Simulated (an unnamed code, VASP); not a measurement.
# GaP: VASP beside the unnamed code, part 2 of 2

One calculation is typed for both programs; each brings its own data sets. How far apart do they land? The cell is taken from a series of runs on this material, whose earlier steps may have relaxed, scaled, displaced or heated it; both programs get it as it stands.

VASP 6.6.1 and the unnamed code.

So far: Set-up; the unnamed code: zone-centre phonons, LDA.

### 3. VASP: zone-centre phonons, LDA

Level of this step: LDA; plane waves and PAW (P, Ga_d) (VASP).

The same cell, functional (in two slightly different forms) and mesh now go to VASP, with its own data sets.

Lines of VASP's logs that name or quote its potential files are left out.

Contents of INCAR:

```
SYSTEM = GaP
PREC = Accurate
ENCUT = 500
EDIFF = 1E-08
NELM = 120
ISMEAR = 0
SIGMA = 0.01
LREAL = .FALSE.
ALGO = Normal
GGA = PW92
NBANDS = 15
LORBIT = 11
LWAVE = .FALSE.
LCHARG = .FALSE.
ISIF = 2
IBRION = 8
LEPSILON = .TRUE.
LASPH = .TRUE.
GGA_COMPAT = .FALSE.
EFERMI = MIDGAP
KPAR = 2
```

Contents of POSCAR:

```
GaP
1.0
    0.0000000000      2.6687486545      2.7197402750
    2.6687486545      0.0000000000      2.7197402750
    2.6687486545      2.6687486545      0.0000000000
P Ga
1 1
Direct
    0.7500000000      0.7500000000      0.7500000000
    0.0000000000      0.0000000000      0.0000000000
```

Contents of KPOINTS:

```
Automatic mesh
0
Gamma
12 12 12
0 0 0
```

Potentials, in the order of the species: P and Ga_d (LDA family, release 64).

On the command line:

```console
> mpirun -np 2 vasp_std
```

Numbers of over 12 decimals in the logs are rounded to 6 here.

The program printed:

```text
[banner, memory and clock lines left out]
running    2 mpi-ranks, on    1 nodes
 distrk:  each k-point on    1 cores,    2 groups
 distr:  one band on    1 cores,    1 groups

 POSCAR found type information on POSCAR P Ga
 POSCAR found :  2 types and       2 ions
|                                                                             |
|               ----> ADVICE to this user running VASP <----                  |
|                                                                             |
|     You enforced a specific xc type in the INCAR file but a different       |
|     [... a line on the potential file left out ...]
|     I HOPE YOU KNOW WHAT YOU ARE DOING!                                     |
|                                                                             |

 LDA part: xc-table for (Slater(with rela. corr.)+PW92), standard interpolation
 POSCAR, INCAR and KPOINTS ok, starting setup
 FFT: planning ... GRIDC
 FFT: planning ... GRID_SOFT
 FFT: planning ... GRID
 WAVECAR not read
 entering main loop
       N       E                     dE             d eps       ncg     rms          rms(c)
DAV:   1     0.794359898089E+02    0.79436E+02   -0.90313E+03  5010   0.171E+03
DAV:   2    -0.453107000812E+01   -0.83967E+02   -0.80441E+02  5555   0.316E+02
DAV:   3    -0.106802734457E+02   -0.61492E+01   -0.61242E+01  6094   0.684E+01
DAV:   4    -0.107825742637E+02   -0.10230E+00   -0.10227E+00  6148   0.957E+00
DAV:   5    -0.107845115623E+02   -0.19373E-02   -0.19372E-02  6412   0.115E+00    0.454E+00
DAV:   6    -0.105017062520E+02    0.28281E+00   -0.38988E-01  7619   0.114E+01    0.293E+00
DAV:   7    -0.104497977255E+02    0.51909E-01   -0.96387E-02  6338   0.229E+00    0.108E+00
DAV:   8    -0.104451922287E+02    0.46055E-02   -0.12458E-02  6314   0.131E+00    0.220E-01
DAV:   9    -0.104451502019E+02    0.42027E-04   -0.10593E-03  7187   0.424E-01    0.622E-02
DAV:  10    -0.104451460594E+02    0.41424E-05   -0.53872E-05  7511   0.930E-02    0.240E-02
DAV:  11    -0.104451520443E+02   -0.59849E-05   -0.90841E-06  6261   0.444E-02    0.780E-03
DAV:  12    -0.104451518329E+02    0.21138E-06   -0.51814E-07  6340   0.802E-03    0.517E-03
DAV:  13    -0.104451518075E+02    0.25427E-07   -0.20637E-07  6432   0.469E-03    0.917E-04
DAV:  14    -0.104451518066E+02    0.91677E-09   -0.10107E-08  4341   0.123E-03
   1 F= -.10445152E+02 E0= -.10445152E+02  d E =0.000000E+00
 Linear response reoptimize wavefunctions to high precision
DAV:   1    -0.104451518067E+02   -0.10277E-09   -0.18569E-09  5284   0.415E-04
DAV:   2    -0.104451518067E+02   -0.18190E-10   -0.20562E-10  3222   0.132E-04
 Linear response G [H, r] |phi>, progress :
  Direction:   1
       N       E                     dE             d eps       ncg     rms
RMM:   1    -0.400236548312E+02   -0.40024E+02    0.16789E+02  5683   0.240E+02
RMM:   2    -0.477142353633E+02   -0.76906E+01   -0.20304E+01 10149   0.357E+01
RMM:   3    -0.486876231318E+02   -0.97339E+00   -0.18989E+00 10202   0.873E+00
RMM:   4    -0.487297935934E+02   -0.42170E-01   -0.17008E-01 10637   0.233E+00
RMM:   5    -0.487266652259E+02    0.31284E-02   -0.17914E-03 10718   0.595E-01
RMM:   6    -0.487275072381E+02   -0.84201E-03   -0.14650E-03 10802   0.200E-01
RMM:   7    -0.487274340059E+02    0.73232E-04    0.13391E-04 10928   0.739E-02
RMM:   8    -0.487274701557E+02   -0.36150E-04   -0.65782E-05 10985   0.305E-02
RMM:   9    -0.487274688131E+02    0.13426E-05   -0.22116E-05 10928   0.136E-02
RMM:  10    -0.487274696030E+02   -0.78986E-06   -0.22868E-05 10782   0.669E-03
RMM:  11    -0.487274695268E+02    0.76206E-07   -0.20696E-05  9697   0.381E-03
RMM:  12    -0.487274699081E+02   -0.38136E-06   -0.24621E-05  8494   0.250E-03
RMM:  13    -0.487274701350E+02   -0.22684E-06   -0.26168E-05  7185   0.194E-03
RMM:  14    -0.487274698419E+02    0.29309E-06   -0.23141E-05  6311   0.168E-03
RMM:  15    -0.487274695723E+02    0.26959E-06   -0.20303E-05  5841   0.155E-03
RMM:  16    -0.487274698752E+02   -0.30286E-06   -0.24229E-05  5650   0.151E-03
RMM:  17    -0.487274694512E+02    0.42399E-06   -0.23600E-05  5468   0.149E-03
RMM:  18    -0.487274695869E+02   -0.13569E-06   -0.18801E-05  5283   0.146E-03
 Linear response G [H, r] |phi>, progress :
  Direction:   2
       N       E                     dE             d eps       ncg     rms
RMM:   1    -0.377138935627E+02   -0.37714E+02    0.16787E+02  5706   0.237E+02
RMM:   2    -0.430653906048E+02   -0.53515E+01   -0.18002E+01 10080   0.342E+01
RMM:   3    -0.440675039610E+02   -0.10021E+01   -0.17285E+00 10126   0.848E+00
RMM:   4    -0.441101086382E+02   -0.42605E-01   -0.15900E-01 10584   0.232E+00
RMM:   5    -0.441086651282E+02    0.14435E-02   -0.40138E-03 10680   0.602E-01
RMM:   6    -0.441093886122E+02   -0.72348E-03   -0.13235E-03 10789   0.201E-01
[...]
RMM:   2    -0.109312047873E+01   -0.98351E+00   -0.63174E-02 28580   0.175E+00    0.143E+00
RMM:   3    -0.104929521261E+01    0.43825E-01   -0.29372E-02 28985   0.994E-01    0.823E-01
RMM:   4    -0.106834671207E+01   -0.19051E-01   -0.25521E-02 29194   0.910E-01    0.157E-01
RMM:   5    -0.107498040945E+01   -0.66337E-02   -0.16033E-03 30060   0.265E-01    0.350E-02
RMM:   6    -0.107804533455E+01   -0.30649E-02   -0.20530E-04 30016   0.855E-02    0.263E-02
[...]
RMM:   6    -0.109852421309E+01   -0.30654E-02   -0.14812E-04 17594   0.879E-02    0.262E-02
RMM:   7    -0.109853638218E+01   -0.12169E-04   -0.15252E-05 17356   0.314E-02    0.223E-03
RMM:   8    -0.109868607954E+01   -0.14970E-03   -0.10084E-06 18048   0.103E-02    0.838E-04
RMM:   9    -0.109866125936E+01    0.24820E-04   -0.81078E-08 17856   0.395E-03    0.305E-04
RMM:  10    -0.109866004614E+01    0.12132E-05    0.36511E-08 17741   0.151E-03    0.109E-04
RMM:  11    -0.109865694486E+01    0.31013E-05    0.30355E-08 17200   0.632E-04    0.707E-05
RMM:  12    -0.109865579584E+01    0.11490E-05    0.20285E-08 13986   0.254E-04    0.207E-05
RMM:  13    -0.109865564656E+01    0.14928E-06   -0.32867E-09  7727   0.114E-04    0.103E-05
RMM:  14    -0.109865553335E+01    0.11321E-06   -0.49868E-10  6175   0.727E-05    0.143E-06
 change of polarisation eV/A/(eV/A) component  3 :     0.775     0.183     2.083
 dielectric tensor                  component  3 :     3.620     0.855    10.729
 Linear response DOF=           4
 Linear response progress:
  Degree of freedom:   1/  4
       N       E                     dE             d eps       ncg     rms          rms(c)
RMM:   1    -0.507636589687E-01   -0.50764E-01    0.55425E-03 33805   0.183E+00
RMM:   2    -0.473385618154E-01    0.34251E-02   -0.61318E-03 26042   0.552E-01    0.123E-01
RMM:   3    -0.473850936827E-01   -0.46532E-04   -0.52195E-04 28815   0.178E-01    0.596E-02
RMM:   4    -0.476551711962E-01   -0.27008E-03   -0.74326E-05 28113   0.660E-02    0.115E-02
RMM:   5    -0.476685299339E-01   -0.13359E-04   -0.80827E-06 30218   0.224E-02    0.693E-03
RMM:   6    -0.476521035655E-01    0.16426E-04   -0.15229E-06 28321   0.798E-03    0.385E-03
RMM:   7    -0.476527781582E-01   -0.67459E-06   -0.23611E-07 29887   0.312E-03    0.810E-04
RMM:   8    -0.476507554309E-01    0.20227E-05   -0.34504E-08 29070   0.106E-03    0.134E-04
RMM:   9    -0.476504973450E-01    0.25809E-06   -0.91536E-09 30050   0.332E-04    0.176E-05
RMM:  10    -0.476505217860E-01   -0.24441E-07   -0.28256E-09 28984   0.116E-04    0.387E-06
RMM:  11    -0.476505215885E-01    0.19748E-09   -0.16521E-09 29930   0.484E-05    0.560E-06
 first order change of Fermi-energy   0.32989E-04
 force on displaced ion       1 direction 1 : -10.735   0.000   0.000
 Born effective charge ion    1 direction 1 :  -2.029   0.000   0.000
 Linear response progress:
  Degree of freedom:   2/  4
       N       E                     dE             d eps       ncg     rms          rms(c)
RMM:   1    -0.506584003143E-01   -0.50658E-01    0.90718E-03 19246   0.186E+00
RMM:   2    -0.474898928659E-01    0.31685E-02   -0.61277E-03 15322   0.548E-01    0.125E-01
RMM:   3    -0.475584884789E-01   -0.68596E-04   -0.51031E-04 16818   0.176E-01    0.609E-02
RMM:   4    -0.478396344353E-01   -0.28115E-03   -0.77167E-05 16460   0.669E-02    0.116E-02
RMM:   5    -0.478524737527E-01   -0.12839E-04   -0.86037E-06 17679   0.227E-02    0.691E-03
RMM:   6    -0.478361328392E-01    0.16341E-04   -0.14252E-06 16551   0.794E-03    0.411E-03
RMM:   7    -0.478363700769E-01   -0.23724E-06   -0.22741E-07 17439   0.308E-03    0.610E-04
RMM:   8    -0.478341389960E-01    0.22311E-05   -0.28038E-08 16942   0.101E-03    0.154E-04
RMM:   9    -0.478338254749E-01    0.31352E-06   -0.36970E-09 17512   0.311E-04    0.198E-05
RMM:  10    -0.478338870115E-01   -0.61537E-07   -0.88651E-10 17022   0.109E-04    0.323E-06
RMM:  11    -0.478338785500E-01    0.84615E-08   -0.24681E-10 17489   0.461E-05    0.577E-06
 first order change of Fermi-energy  -0.15555E+01
 force on displaced ion       1 direction 3 :  -0.000  -0.000 -10.815
 Born effective charge ion    1 direction 3 :   0.000   0.000  -2.110
 Linear response progress:
  Degree of freedom:   3/  4
       N       E                     dE             d eps       ncg     rms          rms(c)
RMM:   1    -0.167044021794E+00   -0.16704E+00    0.12861E-01 17970   0.876E+00
RMM:   2    -0.165042419661E+00    0.20016E-02   -0.27188E-02 27771   0.145E+00    0.570E-02
RMM:   3    -0.165397464437E+00   -0.35504E-03   -0.39694E-03 28973   0.426E-01    0.421E-02
RMM:   4    -0.165264041882E+00    0.13342E-03   -0.13738E-03 30559   0.165E-01    0.138E-02
RMM:   5    -0.165242296263E+00    0.21746E-04   -0.37602E-05 30397   0.400E-02    0.515E-03
RMM:   6    -0.165247728857E+00   -0.54326E-05   -0.44660E-06 30041   0.142E-02    0.835E-04
RMM:   7    -0.165247853938E+00   -0.12508E-06   -0.49854E-07 30092   0.564E-03    0.129E-04
RMM:   8    -0.165246917991E+00    0.93595E-06   -0.23519E-07 30606   0.239E-03    0.385E-05
RMM:   9    -0.165246697627E+00    0.22036E-06   -0.12247E-07 30714   0.101E-03    0.190E-05
RMM:  10    -0.165246689399E+00    0.82280E-08   -0.41250E-08 30697   0.454E-04    0.114E-05
 first order change of Fermi-energy  -0.10538E-04
 force on displaced ion       2 direction 1 : -10.718   0.000   0.000
 Born effective charge ion    2 direction 1 :   2.017   0.000   0.000
 Linear response progress:
  Degree of freedom:   4/  4
       N       E                     dE             d eps       ncg     rms          rms(c)
RMM:   1    -0.167335144234E+00   -0.16734E+00    0.11175E-01 10574   0.863E+00
RMM:   2    -0.165248346661E+00    0.20868E-02   -0.26916E-02 16037   0.142E+00    0.579E-02
RMM:   3    -0.165534179547E+00   -0.28583E-03   -0.38532E-03 16927   0.426E-01    0.446E-02
RMM:   4    -0.165419758907E+00    0.11442E-03   -0.65919E-04 17689   0.136E-01    0.142E-02
RMM:   5    -0.165399009906E+00    0.20749E-04   -0.31809E-05 17891   0.373E-02    0.385E-03
RMM:   6    -0.165402171564E+00   -0.31617E-05   -0.47461E-06 17463   0.133E-02    0.903E-04
RMM:   7    -0.165402911044E+00   -0.73948E-06   -0.91743E-08 17677   0.530E-03    0.124E-04
RMM:   8    -0.165401918957E+00    0.99209E-06   -0.46117E-07 17645   0.225E-03    0.756E-05
RMM:   9    -0.165401681485E+00    0.23747E-06   -0.81863E-08 17860   0.956E-04    0.367E-05
RMM:  10    -0.165401385804E+00    0.29568E-06   -0.11647E-07 17535   0.437E-04    0.868E-06
RMM:  11    -0.165401482498E+00   -0.96694E-07   -0.37379E-08 17630   0.209E-04    0.758E-06
RMM:  12    -0.165401446937E+00    0.35561E-07   -0.17554E-08 17985   0.103E-04    0.285E-06
RMM:  13    -0.165401439796E+00    0.71410E-08   -0.92590E-09 17872   0.550E-05    0.123E-06
 first order change of Fermi-energy   0.15561E+01
 force on displaced ion       2 direction 3 :   0.000   0.000 -10.818
 Born effective charge ion    2 direction 3 :   0.000   0.000   2.099
 Born effective charges drift removed
 Linear response finished
```

From OUTCAR (step 3):

```text
ion  position               nearest neighbor table
   1  0.750  0.750  0.750-   2 2.33   2 2.33   2 2.33   2 2.33
   2  0.000  0.000  0.000-   1 2.33   1 2.33   1 2.33   1 2.33

  LATTYP: Found a body centered tetragonal cell.
 ALAT       =     3.7741805418
 C/A-ratio  =     1.4412348561

 Subroutine GETGRP returns: Found  8 space group operations
 (whereof  8 operations were pure point group operations)

The static configuration has the point symmetry D_2d.

 Found    163 irreducible k-points:

   k-points           NKPTS =    163   k-points in BZ     NKDIM =    163   number of bands    NBANDS=     15

   dimension x,y,z NGX =    28 NGY =   28 NGZ =   28
   dimension x,y,z NGXF=    56 NGYF=   56 NGZF=   56

   ENCUT  =  500.0 eV  36.75 Ry    6.06 a.u.   6.95  6.95  6.88*2*pi/ulx,y,z

   NELECT =      18.0000    total number of electrons

 k-points in reciprocal lattice and weights: Automatic mesh
   0.00000000  0.00000000  0.00000000       0.001
   0.08333333  0.00000000  0.00000000       0.005
   0.16666667  0.00000000  0.00000000       0.005
   0.25000000  0.00000000  0.00000000       0.005
   0.33333333  0.00000000  0.00000000       0.005
   0.41666667  0.00000000  0.00000000       0.005
   0.50000000  0.00000000  0.00000000       0.002
   0.08333333  0.08333333  0.00000000       0.001
   0.16666667  0.08333333  0.00000000       0.005
[...]
-0.33333333  0.16666667  0.50000000       0.002
  -0.25000000  0.25000000  0.50000000       0.001

 average (electrostatic) potential at core
       1 -84.2055       2 -66.1696

  Total        0.3837519      0.3837519      0.0118581      0.0000000      0.0000000      0.0000000
  in kB       15.8704182     15.8704182      0.4904013      0.0000000      0.0000000      0.0000000
  external PRESSURE =      10.7437459 kB  Pullay stress =       0.0000000 kB

  energy-cutoff  :      500.00
  volume of cell :       38.74
      direct lattice vectors                 reciprocal lattice vectors
     0.000000000  2.668748654  2.719740275    -0.187353724  0.187353724  0.183841084
     2.668748654  0.000000000  2.719740275     0.187353724 -0.187353724  0.183841084
     2.668748654  2.668748654  0.000000000     0.187353724  0.187353724 -0.183841084

 POSITION                                       TOTAL-FORCE (eV/Angst)
 -----------------------------------------------------------------------------------
      4.00312      4.00312      4.07961         0.000000      0.000000      0.000000
      0.00000      0.00000      0.00000        -0.000000     -0.000000     -0.000000
 -----------------------------------------------------------------------------------
    total drift:                               -0.000000     -0.000000     -0.000000

 MACROSCOPIC STATIC DIELECTRIC TENSOR (including local field effects in DFT)
 ------------------------------------------------------
          10.544834    -0.000000     0.000000
           0.000000    10.544834     0.000000
           0.000000     0.000000    10.728719
 ------------------------------------------------------

 PIEZOELECTRIC TENSOR (including local field effects)  for field in x, y, z        (C/m^2)
          XX          YY          ZZ          XY          YZ          ZX
  --------------------------------------------------------------------------------
  x     0.00000     0.00000     0.00000     0.00000     0.77267     0.00000
  y     0.00000     0.00000     0.00000     0.00000     0.00000     0.77267
  z     0.00000     0.00000     0.00000     0.74865     0.00000     0.00000

 BORN EFFECTIVE CHARGES (including local field effects) (in |e|, cummulative output)
 ---------------------------------------------------------------------------------
 ion    1
    1    -2.02415     0.00000     0.00000
    2     0.00000    -2.02415     0.00000
    3     0.00000     0.00000    -2.10467
 ion    2
    1     2.02415     0.00000     0.00000
    2     0.00000     2.02415     0.00000
    3     0.00000     0.00000     2.10467

 Eigenvectors and eigenvalues of the dynamical matrix
 ----------------------------------------------------

   1 f  =   11.102021 THz    69.756053 2PiTHz  370.323547 cm-1    45.914247 meV
             X         Y         Z           dx          dy          dz
      4.003123  4.003123  4.079610     0.000000    0.000000    0.832072
      0.000000  0.000000  0.000000    -0.000000   -0.000000   -0.554667

   2 f  =   11.057621 THz    69.477079 2PiTHz  368.842520 cm-1    45.730624 meV
             X         Y         Z           dx          dy          dz
      4.003123  4.003123  4.079610     0.832305   -0.000000    0.000000
      0.000000  0.000000  0.000000    -0.554318    0.000000    0.000000

   3 f  =   11.057621 THz    69.477079 2PiTHz  368.842520 cm-1    45.730624 meV
             X         Y         Z           dx          dy          dz
      4.003123  4.003123  4.079610    -0.000000   -0.832305    0.000000
      0.000000  0.000000  0.000000     0.000000    0.554318   -0.000000

   4 f/i=    0.000715 THz     0.004491 2PiTHz    0.023840 cm-1     0.002956 meV
             X         Y         Z           dx          dy          dz
      4.003123  4.003123  4.079610     0.000000    0.000000   -0.554667
      0.000000  0.000000  0.000000    -0.000000    0.000000   -0.832072

   5 f/i=    0.003923 THz     0.024647 2PiTHz    0.130845 cm-1     0.016223 meV
             X         Y         Z           dx          dy          dz
      4.003123  4.003123  4.079610     0.091128    0.546776    0.000000
      0.000000  0.000000  0.000000     0.136829    0.820981    0.000000

   6 f/i=    0.003923 THz     0.024647 2PiTHz    0.130845 cm-1     0.016223 meV
             X         Y         Z           dx          dy          dz
      4.003123  4.003123  4.079610     0.546776   -0.091128   -0.000000
      0.000000  0.000000  0.000000     0.820981   -0.136829   -0.000000

 MACROSCOPIC STATIC DIELECTRIC TENSOR IONIC CONTRIBUTION
 ------------------------------------------------------
           1.784130     0.000000     0.000000
           0.000000     1.784130     0.000000
           0.000000     0.000000     1.912836
 ------------------------------------------------------

 ELASTIC MODULI CONTR FROM IONIC RELAXATION (kBar)
 Direction    XX          YY          ZZ          XY          YZ          ZX
 --------------------------------------------------------------------------------
 XX           0.0000      0.0000      0.0000      0.0000      0.0000      0.0000
 YY           0.0000      0.0000      0.0000      0.0000      0.0000      0.0000
 ZZ           0.0000      0.0000      0.0000      0.0000      0.0000      0.0000
 XY           0.0000      0.0000      0.0000   -258.5278      0.0000      0.0000
 YZ           0.0000      0.0000      0.0000      0.0000   -266.3086      0.0000
 ZX           0.0000      0.0000      0.0000      0.0000      0.0000   -243.2447
 --------------------------------------------------------------------------------

 PIEZOELECTRIC TENSOR IONIC CONTR  for field in x, y, z        (C/m^2)
          XX          YY          ZZ          XY          YZ          ZX
  --------------------------------------------------------------------------------
  x     0.00000     0.00000     0.00000     0.00000    -0.64860     0.00000
  y     0.00000     0.00000     0.00000     0.00000    -0.00000    -0.61988
  z     0.00000     0.00000     0.00000    -0.66171     0.00000     0.00000
```

Energies printed during the response cycles are not total energies of the cell. The dielectric response converges more slowly with the mesh than energies do, so tensor and charges may still move on a finer one.

### 4. Side by side

Known differences besides the potentials themselves: fixed occupations in the unnamed code, narrow Gaussian smearing in VASP; VASP's response is taken on the typed mesh, the unnamed code refines its own for the field response alone; the cutoff is 420 eV in the unnamed code and 500 eV in VASP; VASP's log shows a relativistic correction to its local exchange, the unnamed code's none. Total energies have different zeros and are not compared.

The two programs side by side:

```tsv
quantity	unnamed code	VASP	difference
ε∞ xx	10.50	10.54	-0.40 %
ε∞ yy	10.50	10.54	-0.40 %
ε∞ zz	10.70	10.73	-0.25 %
Born charge of P1 (mean of the diagonal) (e)	-2.03	-2.05	+0.02
Born charge of Ga2 (mean of the diagonal) (e)	2.03	2.05	-0.02
optical mode 1 to 2 (cm⁻¹)	369.4	368.8	+0.15 %
optical mode 3 (cm⁻¹)	370.7	370.3	+0.10 %
```

Modes are paired by rising frequency, not by their patterns, so a pair may set unlike modes beside each other; they are those without the splitting of longitudinal modes.

### 5. Outcome

| Property | Result |
| --- | --- |
| r.m.s. difference of the optical zone-centre modes, each program's sorted by frequency (zone-centre phonons, LDA) | 0.51 cm⁻¹ |

**Reading.** The r.m.s. difference of the optical zone-centre modes, each program's sorted by frequency is 0.51 cm⁻¹ (zone-centre phonons, LDA). How closely two codes agree says nothing of how well the functional describes the real material.

[Lines on the potential files, build, host, timing and source positions are cut from VASP's logs without a mark.]

[Logs are printed without paths, hosts, clocks, repeated set-up lines and the standing remarks that a program may print on its own settings, such as how far it seeks lower states.]

[Hosts, paths, dates, database ids (printed as entryN), source tags and the programs' standing remarks are cut or masked in the printed files.]

[VASP runs that did not converge can be left out without a line of their own.]
